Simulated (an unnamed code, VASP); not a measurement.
# VBrO in two plane-wave programs, part 2 of 3

One calculation is typed for both programs; each brings its own data sets and cutoff. How far apart do they land?  The cell is taken from a series of runs on this material, whose earlier steps may have relaxed or scaled it; both programs get it as it stands.

VASP 6.6.1 and the unnamed code.

So far: Starting point; the unnamed code: electric field gradients, PBE, DFT+U.

## (3) VASP: electric field gradients, PBE, DFT+U

Level of this step: PBE, DFT+U (V d 3 eV), spin-polarised from a ferromagnetic start; plane waves and PAW (Br, V_sv, O) (VASP).

The same cell, functional, mesh and smearing now go to VASP, with its own data sets and cutoff.

Lines of VASP's logs that name or quote its potential files are left out.

Input file INCAR:

```
SYSTEM = VBrO
PREC = Accurate
ENCUT = 520
EDIFF = 1E-06
NELM = 100
ISMEAR = -1
SIGMA = 0.01
LREAL = .FALSE.
ALGO = Normal
GGA = PE
NBANDS = 35
ISPIN = 2
MAGMOM = -0.02 -0.02 1.54 1.54 -0.01 -0.01
LDAU = .TRUE.
LDAUTYPE = 2
LDAUL = -1 2 -1
LDAUU = 0 3 0
LDAUJ = 0 0 0
LDAUPRINT = 1
LASPH = .TRUE.
LMAXMIX = 4
LORBIT = 11
LWAVE = .FALSE.
LCHARG = .FALSE.
KPAR = 2
ISIF = 2
LEFG = .TRUE.
```

Input file POSCAR:

```
VBrO
1.0
    3.3800000000      0.0000000000      0.0000000000
    0.0000000000      3.7750000000      0.0000000000
    0.0000000000      0.0000000000      8.4250000000
Br V O
2 2 2
Direct
    0.5000000000      0.0000000000      0.6720000000
    0.0000000000      0.5000000000      0.3280000000
    0.0000000000      0.0000000000      0.8960000000
    0.5000000000      0.5000000000      0.1040000000
    0.5000000000      0.0000000000      0.0370000000
    0.0000000000      0.5000000000      0.9630000000
```

Input file KPOINTS:

```
Automatic mesh
0
Gamma
5 5 2
0 0 0
```

PAW data sets: Br, V_sv and O (PBE family, release 64).

The run is started by

```sh
> mpirun -np 2 vasp_std
```

Numbers of over 12 decimals in the logs are rounded to 6 here.

Log:

```text
[banner, memory and clock lines left out]
running    2 mpi-ranks, on    1 nodes
 distrk:  each k-point on    1 cores,    2 groups
 distr:  one band on    1 cores,    1 groups

 POSCAR found type information on POSCAR BrV O
 POSCAR found :  3 types and       6 ions
 LDA part: xc-table for (Slater+PW92), standard interpolation
 POSCAR, INCAR and KPOINTS ok, starting setup
 FFT: planning ... GRIDC
 FFT: planning ... GRID_SOFT
 FFT: planning ... GRID
 WAVECAR not read
 entering main loop
       N       E                     dE             d eps       ncg     rms          rms(c)
DAV:   1     0.627520909435E+03    0.62752E+03   -0.28610E+04  2728   0.146E+03
DAV:   2     0.145645768453E+02   -0.61296E+03   -0.58829E+03  2741   0.433E+02
DAV:   3    -0.421506388299E+02   -0.56715E+02   -0.55715E+02  3040   0.132E+02
DAV:   4    -0.435091565664E+02   -0.13585E+01   -0.13524E+01  3033   0.194E+01
DAV:   5    -0.435264402894E+02   -0.17284E-01   -0.17246E-01  2959   0.237E+00    0.299E+01
DAV:   6    -0.374160251697E+02    0.61104E+01   -0.62710E+01  3051   0.553E+01    0.148E+01
DAV:   7    -0.365470845487E+02    0.86894E+00   -0.13757E+01  3062   0.344E+01    0.119E+01
DAV:   8    -0.370483893596E+02   -0.50130E+00   -0.34212E+00  2823   0.721E+00    0.735E+00
DAV:   9    -0.370306327627E+02    0.17757E-01   -0.89718E-01  3074   0.815E+00    0.278E+00
DAV:  10    -0.372484467761E+02   -0.21781E+00   -0.18160E-01  2768   0.409E+00    0.138E+00
DAV:  11    -0.372737150304E+02   -0.25268E-01   -0.40711E-02  2884   0.160E+00    0.565E-01
DAV:  12    -0.372801628789E+02   -0.64478E-02   -0.56820E-03  2789   0.734E-01    0.361E-01
DAV:  13    -0.372812675444E+02   -0.11047E-02   -0.17257E-03  2826   0.349E-01    0.134E-01
DAV:  14    -0.372815938810E+02   -0.32634E-03   -0.39085E-04  3003   0.156E-01    0.761E-02
DAV:  15    -0.372816682783E+02   -0.74397E-04   -0.12514E-04  2882   0.848E-02    0.295E-02
DAV:  16    -0.372816870178E+02   -0.18739E-04   -0.59136E-05  2803   0.451E-02    0.128E-02
DAV:  17    -0.372816881713E+02   -0.11535E-05   -0.45136E-06  2206   0.146E-02    0.863E-03
DAV:  18    -0.372816885998E+02   -0.42851E-06   -0.14985E-06  1877   0.785E-03
ion   1
     0.0000000     0.0000000     0.0000000    -0.9286939     0.0000000    -0.8452843
     0.0000501     0.0000000     0.0000000    -0.9286939     0.0000000    -0.8452843
     0.0000689     0.0000000     0.0000000    -0.9286939     0.0000000    -0.8452843
     0.0000949     0.0000000     0.0000000    -0.9286939     0.0000000    -0.8452843
     0.0001307     0.0000000     0.0000000    -0.9286938     0.0000000    -0.8452842

     0.0000000     0.0000000     0.0000000   -68.6966620     0.0000000   -70.6122698
     0.0000501     0.0000000     0.0000000   -68.6934249     0.0000000   -70.6089497
     0.0000689     0.0000000     0.0000000   -68.6916233     0.0000000   -70.6071031
     0.0000949     0.0000000     0.0000000   -68.6887108     0.0000000   -70.6041187
     0.0001307     0.0000000     0.0000000   -68.6840256     0.0000000   -70.5993190

ion   2
     0.0000000     0.0000000     0.0000000    -0.9286939     0.0000000    -0.8452843
     0.0000501     0.0000000     0.0000000    -0.9286939     0.0000000    -0.8452843
     0.0000689     0.0000000     0.0000000    -0.9286939     0.0000000    -0.8452843
     0.0000949     0.0000000     0.0000000    -0.9286939     0.0000000    -0.8452843
     0.0001307     0.0000000     0.0000000    -0.9286938     0.0000000    -0.8452842

     0.0000000     0.0000000     0.0000000   -68.6966620     0.0000000   -70.6122698
     0.0000501     0.0000000     0.0000000   -68.6934249     0.0000000   -70.6089497
     0.0000689     0.0000000     0.0000000   -68.6916233     0.0000000   -70.6071031
     0.0000949     0.0000000     0.0000000   -68.6887108     0.0000000   -70.6041187
     0.0001307     0.0000000     0.0000000   -68.6840256     0.0000000   -70.5993190

ion   3
     0.0000000     0.0000000     0.0000000    -7.7010329     0.0000000    17.5438881
     0.0000431     0.0000000     0.0000000    -7.7010328     0.0000000    17.5438879
     0.0000593     0.0000000     0.0000000    -7.7010328     0.0000000    17.5438878
     0.0000817     0.0000000     0.0000000    -7.7010327     0.0000000    17.5438875
     0.0001125     0.0000000     0.0000000    -7.7010325     0.0000000    17.5438870

     0.0000000     0.0000000     0.0000000   -38.5153359     0.0000000    26.4030327
     0.0000431     0.0000000     0.0000000   -38.5151231     0.0000000    26.4033518
     0.0000593     0.0000000     0.0000000   -38.5149978     0.0000000    26.4035406
     0.0000817     0.0000000     0.0000000   -38.5147916     0.0000000    26.4038521
     0.0001125     0.0000000     0.0000000   -38.5144542     0.0000000    26.4043628

ion   4
     0.0000000     0.0000000     0.0000000    -7.7010329     0.0000000    17.5438881
     0.0000431     0.0000000     0.0000000    -7.7010328     0.0000000    17.5438879
     0.0000593     0.0000000     0.0000000    -7.7010328     0.0000000    17.5438878
     0.0000817     0.0000000     0.0000000    -7.7010327     0.0000000    17.5438875
     0.0001125     0.0000000     0.0000000    -7.7010325     0.0000000    17.5438870

     0.0000000     0.0000000     0.0000000   -38.5153359     0.0000000    26.4030327
     0.0000431     0.0000000     0.0000000   -38.5151231     0.0000000    26.4033518
     0.0000593     0.0000000     0.0000000   -38.5149978     0.0000000    26.4035406
     0.0000817     0.0000000     0.0000000   -38.5147916     0.0000000    26.4038521
     0.0001125     0.0000000     0.0000000   -38.5144542     0.0000000    26.4043628

ion   5
     0.0000000     0.0000000     0.0000000     1.2314463     0.0000000     1.6547765
     0.0000293     0.0000000     0.0000000     1.2314463     0.0000000     1.6547765
     0.0000403     0.0000000     0.0000000     1.2314463     0.0000000     1.6547765
     0.0000555     0.0000000     0.0000000     1.2314462     0.0000000     1.6547764
     0.0000765     0.0000000     0.0000000     1.2314462     0.0000000     1.6547764

     0.0000000     0.0000000     0.0000000     5.6595497     0.0000000     6.5995173
     0.0000293     0.0000000     0.0000000     5.6595480     0.0000000     6.5995154
     0.0000403     0.0000000     0.0000000     5.6595469     0.0000000     6.5995142
     0.0000555     0.0000000     0.0000000     5.6595450     0.0000000     6.5995120
     0.0000765     0.0000000     0.0000000     5.6595418     0.0000000     6.5995084

ion   6
     0.0000000     0.0000000     0.0000000     1.2314463     0.0000000     1.6547765
     0.0000293     0.0000000     0.0000000     1.2314463     0.0000000     1.6547765
     0.0000403     0.0000000     0.0000000     1.2314463     0.0000000     1.6547765
     0.0000555     0.0000000     0.0000000     1.2314462     0.0000000     1.6547764
     0.0000765     0.0000000     0.0000000     1.2314462     0.0000000     1.6547764

     0.0000000     0.0000000     0.0000000     5.6595497     0.0000000     6.5995173
     0.0000293     0.0000000     0.0000000     5.6595480     0.0000000     6.5995154
     0.0000403     0.0000000     0.0000000     5.6595469     0.0000000     6.5995142
     0.0000555     0.0000000     0.0000000     5.6595450     0.0000000     6.5995120
     0.0000765     0.0000000     0.0000000     5.6595418     0.0000000     6.5995084

   1 F= -.37281689E+02 E0= -.37281689E+02  d E =-.957768E-17  mag=     4.0001
```

From OUTCAR (step 3):

```text
ion  position               nearest neighbor table
   1  0.500  0.000  0.672-   3 2.53   3 2.53
   2  0.000  0.500  0.328-   4 2.53   4 2.53
   3  0.000  0.000  0.896-   6 1.97   6 1.97   5 2.07   5 2.07   1 2.53   1 2.53
   4  0.500  0.500  0.104-   5 1.97   5 1.97   6 2.07   6 2.07   2 2.53   2 2.53
   5  0.500  0.000  0.037-   4 1.97   4 1.97   3 2.07   3 2.07
   6  0.000  0.500  0.963-   3 1.97   3 1.97   4 2.07   4 2.07

  LATTYP: Found a simple orthorhombic cell.
 ALAT       =     3.3800000000
 B/A-ratio  =     1.1168639053
 C/A-ratio  =     2.4926035503

 Subroutine GETGRP returns: Found  8 space group operations
 (whereof  4 operations were pure point group operations)

The static configuration has the point symmetry C_2v.
 The point group associated with its full space group is D_2h.

 Found     18 irreducible k-points:

   k-points           NKPTS =     18   k-points in BZ     NKDIM =     18   number of bands    NBANDS=     35

   dimension x,y,z NGX =    28 NGY =   28 NGZ =   64
   dimension x,y,z NGXF=    56 NGYF=   56 NGZF=  128

   ENCUT  =  520.0 eV  38.22 Ry    6.18 a.u.   6.28  7.02 15.66*2*pi/ulx,y,z

   NELECT =      52.0000    total number of electrons

 k-points in reciprocal lattice and weights: Automatic mesh
   0.00000000  0.00000000  0.00000000       0.020
   0.20000000  0.00000000  0.00000000       0.040
   0.40000000  0.00000000  0.00000000       0.040
   0.00000000  0.20000000  0.00000000       0.040
   0.20000000  0.20000000  0.00000000       0.080
   0.40000000  0.20000000  0.00000000       0.080
   0.00000000  0.40000000  0.00000000       0.040
   0.20000000  0.40000000  0.00000000       0.080
   0.40000000  0.40000000  0.00000000       0.080
[...]
0.20000000  0.40000000  0.50000000       0.080
   0.40000000  0.40000000  0.50000000       0.080

atom =   3  type =  2  l = 2

 onsite density matrix

spin component  1

  0.9229  0.0000  0.0000  0.0000  0.0000
  0.0000  0.1110  0.0000  0.0000  0.0000
  0.0000  0.0000  0.8697  0.0000 -0.1655
  0.0000  0.0000  0.0000  0.2271  0.0000
  0.0000  0.0000 -0.1655  0.0000  0.2681

spin component  2

  0.0446  0.0000  0.0000  0.0000  0.0000
  0.0000  0.0784  0.0000  0.0000  0.0000
  0.0000  0.0000  0.0668  0.0000  0.0526
  0.0000  0.0000  0.0000  0.1696  0.0000
  0.0000  0.0000  0.0526  0.0000  0.1659

 occupancies and eigenvectors

  o =  0.0441  v =  0.0000  0.0000  0.0000  0.0000  0.0000  0.0000  0.0000 -0.9182  0.0000  0.3962      0.0000  0.0000  0.0000  0.0000  0.0000  0.0000  0.0000  0.0000  0.0000  0.0000
  o =  0.0446  v =  0.0000  0.0000  0.0000  0.0000  0.0000  1.0000  0.0000  0.0000  0.0000  0.0000      0.0000  0.0000  0.0000  0.0000  0.0000  0.0000  0.0000  0.0000  0.0000  0.0000
  o =  0.0784  v =  0.0000  0.0000  0.0000  0.0000  0.0000  0.0000  1.0000  0.0000  0.0000  0.0000      0.0000  0.0000  0.0000  0.0000  0.0000  0.0000  0.0000  0.0000  0.0000  0.0000
  o =  0.1110  v =  0.0000  1.0000  0.0000  0.0000  0.0000  0.0000  0.0000  0.0000  0.0000  0.0000      0.0000  0.0000  0.0000  0.0000  0.0000  0.0000  0.0000  0.0000  0.0000  0.0000
  o =  0.1696  v =  0.0000  0.0000  0.0000  0.0000  0.0000  0.0000  0.0000  0.0000 -1.0000  0.0000      0.0000  0.0000  0.0000  0.0000  0.0000  0.0000  0.0000  0.0000  0.0000  0.0000
  o =  0.1886  v =  0.0000  0.0000  0.0000  0.0000  0.0000  0.0000  0.0000 -0.3962  0.0000 -0.9182      0.0000  0.0000  0.0000  0.0000  0.0000  0.0000  0.0000  0.0000  0.0000  0.0000
  o =  0.2256  v =  0.0000  0.0000 -0.2488  0.0000 -0.9685  0.0000  0.0000  0.0000  0.0000  0.0000      0.0000  0.0000  0.0000  0.0000  0.0000  0.0000  0.0000  0.0000  0.0000  0.0000
  o =  0.2271  v =  0.0000  0.0000  0.0000  1.0000  0.0000  0.0000  0.0000  0.0000  0.0000  0.0000      0.0000  0.0000  0.0000  0.0000  0.0000  0.0000  0.0000  0.0000  0.0000  0.0000
  o =  0.9122  v =  0.0000  0.0000 -0.9685  0.0000  0.2488  0.0000  0.0000  0.0000  0.0000  0.0000      0.0000  0.0000  0.0000  0.0000  0.0000  0.0000  0.0000  0.0000  0.0000  0.0000
  o =  0.9229  v =  1.0000  0.0000  0.0000  0.0000  0.0000  0.0000  0.0000  0.0000  0.0000  0.0000      0.0000  0.0000  0.0000  0.0000  0.0000  0.0000  0.0000  0.0000  0.0000  0.0000

atom =   4  type =  2  l = 2

 onsite density matrix

spin component  1

spin component  2

  0.0446  0.0000  0.0000  0.0000  0.0000
  0.0000  0.0784  0.0000  0.0000  0.0000
  0.0000  0.0000  0.0668  0.0000  0.0526
  0.0000  0.0000  0.0000  0.1696  0.0000
[...]
o =  0.1886  v =  0.0000  0.0000  0.0000  0.0000  0.0000  0.0000  0.0000  0.3962 -0.0000  0.9182      0.0000  0.0000  0.0000  0.0000  0.0000  0.0000  0.0000  0.0000  0.0000  0.0000
  o =  0.2256  v =  0.0000  0.0000 -0.2488  0.0000 -0.9685  0.0000  0.0000  0.0000  0.0000  0.0000      0.0000  0.0000  0.0000  0.0000  0.0000  0.0000  0.0000  0.0000  0.0000  0.0000
  o =  0.2271  v =  0.0000  0.0000  0.0000  1.0000  0.0000  0.0000  0.0000  0.0000  0.0000  0.0000      0.0000  0.0000  0.0000  0.0000  0.0000  0.0000  0.0000  0.0000  0.0000  0.0000
  o =  0.9122  v =  0.0000  0.0000 -0.9685  0.0000  0.2488  0.0000  0.0000  0.0000  0.0000  0.0000      0.0000  0.0000  0.0000  0.0000  0.0000  0.0000  0.0000  0.0000  0.0000  0.0000
  o =  0.9229  v =  1.0000  0.0000  0.0000  0.0000  0.0000  0.0000  0.0000  0.0000  0.0000  0.0000      0.0000  0.0000  0.0000  0.0000  0.0000  0.0000  0.0000  0.0000  0.0000  0.0000

 average (electrostatic) potential at core
       1 -61.5734       2 -61.5734       3 -77.1627       4 -77.1627       5 -71.9852
       6 -71.9852

 E-fermi :   3.7933

 spin component 1
 k-point     1 :       0.0000    0.0000    0.0000
  band No.  band energies     occupation
    ...
     24       1.9463      1.00000
     25       2.0162      1.00000
     26       2.3236      1.00000
     27       2.3953      1.00000
     28       3.1298      1.00000
     29       5.7355      0.00000
     30       6.0355      0.00000
     31       6.3022      0.00000
     32       6.7884      0.00000
     33       6.8418      0.00000
    ...

 k-point     2 :       0.2000    0.0000    0.0000
  band No.  band energies     occupation
    ...
     24       1.7482      1.00000
     25       2.4760      1.00000
     26       2.5292      1.00000
     27       2.6078      1.00000
     28       3.3640      1.00000
     29       5.6423      0.00000
     30       5.9158      0.00000
     31       6.0909      0.00000
     32       6.2760      0.00000
     33       6.8199      0.00000
    ...

 k-point     3 :       0.4000    0.0000    0.0000
  band No.  band energies     occupation
    ...
     24       1.8309      1.00000
     25       2.6073      1.00000
     26       3.0091      1.00000
     27       3.1022      1.00000
     28       3.1134      1.00000
     29       5.4621      0.00000
     30       5.5929      0.00000
     31       6.1791      0.00000
     32       6.2299      0.00000
     33       6.5895      0.00000
    ...

 k-point     4 :       0.0000    0.2000    0.0000
  band No.  band energies     occupation
    ...
     24       1.8994      1.00000
     25       1.9848      1.00000
     26       2.5862      1.00000
     27       2.6592      1.00000
     28       3.0608      1.00000
     29       5.2222      0.00000
     30       5.4582      0.00000
     31       6.6816      0.00000
     32       6.8433      0.00000
     33       6.8769      0.00000
    ...

 k-point     5 :       0.2000    0.2000    0.0000
  band No.  band energies     occupation
    ...
     24       1.5888      1.00000
     25       2.4312      1.00000
     26       2.5961      1.00000
     27       2.6233      1.00000
     28       3.3031      1.00000
     29       5.0859      0.00000
     30       5.3542      0.00000
     31       6.2131      0.00000
     32       6.3158      0.00000
     33       7.1075      0.00000
    ...

 k-point     6 :       0.4000    0.2000    0.0000
  band No.  band energies     occupation
    ...
     24       1.7011      1.00000
     25       2.5240      1.00000
     26       2.7474      1.00000
     27       2.9300      1.00000
     28       3.0688      1.00000
     29       4.8685      0.00000
     30       5.0397      0.00000
     31       6.2472      0.00000
     32       6.4202      0.00000
     33       6.9900      0.00000
    ...

  Total        5.2111274      5.3625250      3.8544905      0.0000000      0.0000000      0.0000000
  in kB       77.6673891     79.9238406     57.4478783      0.0000000      0.0000000      0.0000000
  external PRESSURE =      71.6797027 kB  Pullay stress =       0.0000000 kB

  energy-cutoff  :      520.00
  volume of cell :      107.50
      direct lattice vectors                 reciprocal lattice vectors
     3.380000000  0.000000000  0.000000000     0.295857988  0.000000000  0.000000000
     0.000000000  3.775000000  0.000000000     0.000000000  0.264900662  0.000000000
     0.000000000  0.000000000  8.425000000     0.000000000  0.000000000  0.118694362

 POSITION                                       TOTAL-FORCE (eV/Angst)
 -----------------------------------------------------------------------------------
      1.69000      0.00000      5.66160         0.000000      0.000000     -0.119618
      0.00000      1.88750      2.76340         0.000000      0.000000      0.119618
      0.00000      0.00000      7.54880         0.000000      0.000000     -0.924067
      1.69000      1.88750      0.87620         0.000000      0.000000      0.924067
      1.69000      0.00000      0.31172         0.000000      0.000000      0.384161
      0.00000      1.88750      8.11328         0.000000      0.000000     -0.384161
 -----------------------------------------------------------------------------------
    total drift:                                0.000000      0.000000      0.000000

  FREE ENERGIE OF THE ION-ELECTRON SYSTEM (eV)
  ---------------------------------------------------
  free  energy   TOTEN  =       -37.2816885998 eV

  energy  without entropy=      -37.2816885998  energy(sigma->0) =      -37.28168860

 Electric field gradients after diagonalization (V/A^2)
 (convention: |V_zz| > |V_xx| > |V_yy|)
----------------------------------------------------------------------
 ion       V_xx      V_yy      V_zz     asymmetry (V_yy - V_xx)/ V_zz
----------------------------------------------------------------------
   1      87.229    34.289  -121.518       0.436
   2      87.229    34.289  -121.518       0.436
   3      47.045     5.289   -52.334       0.798
   4      47.045     5.289   -52.334       0.798
   5      -9.019    -4.432    13.451       0.341
   6      -9.019    -4.432    13.451       0.341
----------------------------------------------------------------------

 total charge
# of ion       s       p       d       tot
------------------------------------------
    1        1.616   3.282   0.020   4.917
    2        1.616   3.282   0.020   4.917
    3        2.226   6.214   2.898  11.338
    4        2.226   6.214   2.898  11.338
    5        1.559   3.537   0.000   5.096
    6        1.559   3.537   0.000   5.096
--------------------------------------------------
tot         10.800  26.065   5.836  42.702

 magnetization (x)
# of ion       s       p       d       tot
------------------------------------------
    1       -0.000  -0.019   0.003  -0.016
    2       -0.000  -0.019   0.003  -0.016
    3        0.021   0.016   1.868   1.904
    4        0.021   0.016   1.868   1.904
    5       -0.002  -0.004   0.000  -0.006
    6       -0.002  -0.004   0.000  -0.006
--------------------------------------------------
tot          0.036  -0.014   3.742   3.764

[... 6 further parts left out ...]
```

The atoms bear forces, and field gradients depend strongly on their positions.

## (4) Side by side

Known differences besides the PAW data sets themselves: VASP starts from the moments at which the unnamed code ended; U acts on the PAW sphere in VASP and on atomic orbitals in the unnamed code, so only states and trends compare; the cutoff is 420 eV in the unnamed code and 520 eV in VASP; the unnamed code adds the response of the frozen cores to the gradients, VASP leaves it out; site moments are counted in spheres of each program's own size. Total energies have different zeros and are not compared.

Compared:

```csv
quantity,unnamed code,VASP,difference
gap on the k mesh (eV),1.360,1.274,+0.087
total moment (μB),4.00,4.00,0.00
moment on V4 (μB),1.54,1.90,-0.37
moment on V3 (μB),1.54,1.90,-0.37
Vzz at Br1 (V/Å²),-143.0,-121.5,-21.5
Vzz at Br2 (V/Å²),-143.0,-121.5,-21.5
Vzz at V3 (V/Å²),-64.8,-52.3,-12.5
Vzz at V4 (V/Å²),-64.8,-52.3,-12.5
Vzz at O5 (V/Å²),17.2,13.5,+3.8
Vzz at O6 (V/Å²),17.2,13.5,+3.8
```

Forces (eV/Å; atoms numbered as in POSCAR):

```csv
atom,"unnamed code x, y, z","VASP x, y, z"
Br1,"0.000, 0.000, -0.052","0.000, 0.000, -0.120"
Br2,"0.000, 0.000, 0.052","0.000, 0.000, 0.120"
V3,"0.000, 0.000, -0.819","0.000, 0.000, -0.924"
V4,"0.000, 0.000, 0.819","0.000, 0.000, 0.924"
O5,"0.000, 0.000, 0.320","0.000, 0.000, 0.384"
O6,"0.000, 0.000, -0.320","0.000, 0.000, -0.384"
```

The forces differ by 47 meV/Å r.m.s., which is 14.0 % of the r.m.s. force of 0.34 eV/Å (both taken over all components).

## (5) Further runs

How far does this hang on the set-up? Further runs change one program's set-up at a time, as the table lists.

```csv
run,difference in moment on V4 (μB)
as above,-0.37
"VASP with the data sets Br_GW, V_sv_GW and O_GW and a cutoff of 670 eV",-0.20
"VASP with the data sets Br, V_sv and O_h and a cutoff of 1230 eV",-0.37
```

(Continued in part 3 of 3.)

[Lines on the potential files, build, host, timing and source positions are cut from VASP's logs without a mark.]

[Logs are printed without paths, hosts, clocks, repeated set-up lines and the standing remarks that a program may print on its own settings, such as how far it seeks lower states.]

[Hosts, paths, dates, database ids (printed as entryN), source tags and the programs' standing remarks are cut or masked in the printed files.]
